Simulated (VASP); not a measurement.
# LuAs (Fm-3m) in VASP: notebook, part 2 of 2

VASP 6.6.1.

### 4 Single point, r2SCAN (volume scaled by 1.06)

Contents of POSCAR:

```
LuAs
1.0
    0.0000000000      2.8938556781      2.8938556781
    2.8938556781      0.0000000000      2.8938556781
    2.8938556781      2.8938556781      0.0000000000
Lu As
1 1
Direct
    0.5000000000      0.5000000000      0.5000000000
    0.0000000000      0.0000000000      0.0000000000
```

Contents of INCAR.step1:

```
SYSTEM = LuAs
PREC = Accurate
ENCUT = 520
ISMEAR = 0
SIGMA = 0.1
LREAL = .FALSE.
LASPH = .TRUE.
NELM = 80
NBANDS = 22
GGA = PE
ALGO = Normal
EDIFF = 1E-4
LWAVE = .TRUE.
LCHARG = .FALSE.
```

Contents of INCAR.step2:

```
SYSTEM = LuAs
PREC = Accurate
ENCUT = 520
EDIFF = 1E-7
ISMEAR = 0
SIGMA = 0.1
LREAL = .FALSE.
LASPH = .TRUE.
NELM = 80
ALGO = Normal
ISIF = 2
LWAVE = .FALSE.
LCHARG = .FALSE.
METAGGA = R2SCAN
LMIXTAU = .TRUE.
NBANDS = 22
ISTART = 1
```

Contents of KPOINTS:

```
regular mesh
0
G
  12 12 12
  0 0 0
```

Potentials or basis: VASP PAW PBE potentials, release 64 (Lu, As).

Started as:

```sh
$ cat potpaw_PBE.64/Lu/POTCAR potpaw_PBE.64/As/POTCAR > POTCAR
$ cp INCAR.step1 INCAR
$ mpirun -np 1 vasp_std > vasp.out
$ cp INCAR.step2 INCAR
$ mpirun -np 1 vasp_std > vasp.out
```

OUTCAR:

```text
SYSTEM = LuAs
   PREC = Accurate
   ENCUT = 520
   EDIFF = 1E-7
   ISMEAR = 0
   LREAL = .FALSE.
   LASPH = .TRUE.
   NELM = 80
   ISIF = 2
   METAGGA = R2SCAN
   ISTART = 1

 ion  position               nearest neighbor table
   1  0.500  0.500  0.500-   2 2.89   2 2.89   2 2.89   2 2.89   2 2.89   2 2.89
   2  0.000  0.000  0.000-   1 2.89   1 2.89   1 2.89   1 2.89   1 2.89   1 2.89

  LATTYP: Found a face centered cubic cell.
 ALAT       =     5.7877113562

  Lattice vectors:

 A1 = (   0.0000000000,   2.8938556781,   2.8938556781)
 A2 = (   2.8938556781,   0.0000000000,   2.8938556781)
 A3 = (   2.8938556781,   2.8938556781,   0.0000000000)

Analysis of symmetry for initial positions (statically):
=====================================================================
 Subroutine PRICEL returns:
 Original cell was already a primitive cell.

 Routine SETGRP: Setting up the symmetry group for a
 face centered cubic supercell.

 Subroutine GETGRP returns: Found 48 space group operations
 (whereof 48 operations were pure point group operations)
 out of a pool of 48 trial point group operations.

The static configuration has the point symmetry O_h .

Analysis of symmetry for dynamics (positions and initial velocities):
=====================================================================
 Subroutine PRICEL returns:
 Original cell was already a primitive cell.

 Routine SETGRP: Setting up the symmetry group for a
 face centered cubic supercell.

 Subroutine GETGRP returns: Found 48 space group operations
 (whereof 48 operations were pure point group operations)
 out of a pool of 48 trial point group operations.

The dynamic configuration has the point symmetry O_h .

 Subroutine INISYM returns: Found 48 space group operations
 (whereof 48 operations are pure point group operations),
 and found     1 'primitive' translations

----------------------------------------------------------------------------------------

[... 104 lines left out ...]
   NUPDOWN=      -1.0000    fix difference up-down
   EMIN   =  10.00;   EMAX   =-10.00  energy-range for DOS
   EFERMI =   0.00;   METHOD = LEGACY
   ISMEAR =     0;   SIGMA  =   0.10  broadening in eV -4-tet -1-fermi 0-gaus
   EFERMI_NEDOS =   21; number of points for ismear=-14 and -15
   IALGO  =     38    algorithm
   IMIX   =      4    mixing-type and parameters
     AMIX     =   0.40;   BMIX     =  1.00
     AMIX_MAG =   1.60;   BMIX_MAG =  1.00
  volume/ion in A,a.u.               =      24.23       163.54
  Fermi-wavevector in a.u.,A,eV,Ry     =   1.395174  2.636497 26.483884  1.946511
  Thomas-Fermi vector in A             =   2.518652
   LORBIT       =      0    0 simple, 1 ext, 2 COOP (PROOUT), +10 PAW based schemes
   METAGGA = R2SCAN    functional components
   LHFCALC =     F    Hartree Fock is set to
   AEXX    =    0.0000 exact exchange contribution
   IVDW    =     0    specifies the selected vdW correction
   LEPSILON=     F    determine dielectric tensor
   LRPA    =     F    only Hartree local field effects (RPA)
 non-spin polarized calculation
 Gauss-broadening in eV      SIGMA  =   0.10
  energy-cutoff  :      520.00
  volume of cell :       48.47
 maximum number of plane-waves:      1323
   NGX = 15   NGY = 15   NGZ = 15

 number of electron      29.9999995 magnetization

 Free energy of the ion-electron system (eV)
  ---------------------------------------------------
  ext. energy  EPLUGINS =         0.00000000
  ---------------------------------------------------
  free energy    TOTEN  =       -56.13898827 eV

  energy without entropy =      -56.13826593  energy(sigma->0) =      -56.13862710

 E-fermi :   3.3955     XC(G=0): -11.1286

 val. band max:        3.3635725757   @ k =   0.0833   0.0833   0.0000
 cond. band min:       3.5289234255   @ k =   0.3333   0.3333   0.0000
 fundamental gap:      0.1653508499
 Fermi energy:         3.3955213733

 k-point     1 :       0.0000    0.0000    0.0000
  band No.  band energies     occupation
      1     -54.7654      2.00000
      2     -24.7263      2.00000
      3     -24.7262      2.00000
      4     -24.7262      2.00000
      5      -8.5153      2.00000
      6      -1.9822      2.00000
[... 589 lines left out ...]
     21      10.4071      0.00000
     22      12.6274      0.00000

 [... further k-points ...]
[... 5 lines left out ...]
  --------------------------------------------------------------------------------------
  -------------------------------------------------------------------------------------
  Total       -1.2238713     -1.2238713     -1.2238713      0.0000000      0.0000000     -0.0000000
  in kB      -40.4562607    -40.4562607    -40.4562607      0.0000000      0.0000000     -0.0000000
  external PRESSURE =     -40.4562607 kB  Pullay stress =       0.0000000 kB

 VOLUME and BASIS-vectors are now :
 -----------------------------------------------------------------------------
  energy-cutoff  :      520.00
  volume of cell :       48.47
      direct lattice vectors                 reciprocal lattice vectors
     0.000000000  2.893855678  2.893855678    -0.172779867  0.172779867  0.172779867
     2.893855678  0.000000000  2.893855678     0.172779867 -0.172779867  0.172779867
     2.893855678  2.893855678  0.000000000     0.172779867  0.172779867 -0.172779867

 POSITION                                       TOTAL-FORCE (eV/Angst)
 -----------------------------------------------------------------------------------
      2.89386      2.89386      2.89386        -0.000000     -0.000000     -0.000000
      0.00000      0.00000      0.00000         0.000000      0.000000      0.000000
 -----------------------------------------------------------------------------------
    total drift:                                0.000000     -0.000000      0.000000

  FREE ENERGIE OF THE ION-ELECTRON SYSTEM (eV)
  ---------------------------------------------------
  free  energy   TOTEN  =       -56.1389882651 eV

  energy  without entropy=      -56.1382659313  energy(sigma->0) =      -56.13862710
```

OUTCAR.step1:

```text
SYSTEM = LuAs
   PREC = Accurate
   ENCUT = 520
   ISMEAR = 0
   LREAL = .FALSE.
   LASPH = .TRUE.
[... 821 lines left out ...]
      2.89386      2.89386      2.89386         0.000000     -0.000000      0.000000
      0.00000      0.00000      0.00000        -0.000000      0.000000     -0.000000
 -----------------------------------------------------------------------------------
    total drift:                                0.000000     -0.000000      0.000000

  FREE ENERGIE OF THE ION-ELECTRON SYSTEM (eV)
  ---------------------------------------------------
  free  energy   TOTEN  =       -12.0335955866 eV

  energy  without entropy=      -12.0319652929  energy(sigma->0) =      -12.03278044
```

Wall time 5.3 min (1 thread of Intel Xeon 6975P-C, shared host); peak memory 0.24 GiB.

What came out:

```
Free energy            : -56.1390 eV
Pressure               : -4.0 GPa
Band gap on the k mesh : zero (band 15 reaches 3.73 eV, above the bottom of band 16 at 3.16 eV)
```

Levels at points of the mesh, in eV from the Fermi level:
| k point | band 11 | band 12 | band 13 | band 14 | band 15 | band 16 | band 17 | band 18 | band 19 | band 20 |
| --- | --- | --- | --- | --- | --- | --- | --- | --- | --- | --- |
| (0.00, 0.00, 0.00) | -5.31 | -5.31 | 0.33 | 0.33 | 0.33 | 1.69 | 1.69 | 1.69 | 2.44 | 2.44 |
| (0.50, 0.00, 0.00) | -5.31 | -5.30 | -5.10 | -2.23 | -2.23 | 3.92 | 4.24 | 4.24 | 4.32 | 7.32 |
| (0.50, 0.50, 0.00) | -5.32 | -5.32 | -3.49 | -1.15 | -1.15 | -0.24 | 3.00 | 3.54 | 5.08 | 5.08 |

Caveat: the PAW data sets were made with another functional, which shifts forces and pressure a little; spin-orbit coupling is left out, which moves the levels of the heavy elements.

### 5 Summary

```tsv
cell	gap on the mesh (eV)	pressure (GPa)
a = 4.014 Å, angles 60.0°, 2 atoms	none	0.5
a = 4.054 Å, angles 60.0°, 2 atoms	none	-1.8
a = 4.093 Å, angles 60.0°, 2 atoms	none	-4.0
```

Alike in all rows: task single point; level r2SCAN; potentials or basis VASP PAW PBE potentials, release 64 (Lu, As); no spin polarisation; k mesh 12 × 12 × 12; cutoff (eV) 520; smearing gaussian 0.1 eV.

Caveats: the PAW data sets were made with another functional, which shifts forces and pressure a little; spin-orbit coupling is left out, which moves the levels of the heavy elements.

Total energies depend on the potentials used, so only differences within one code and one set of settings carry meaning.
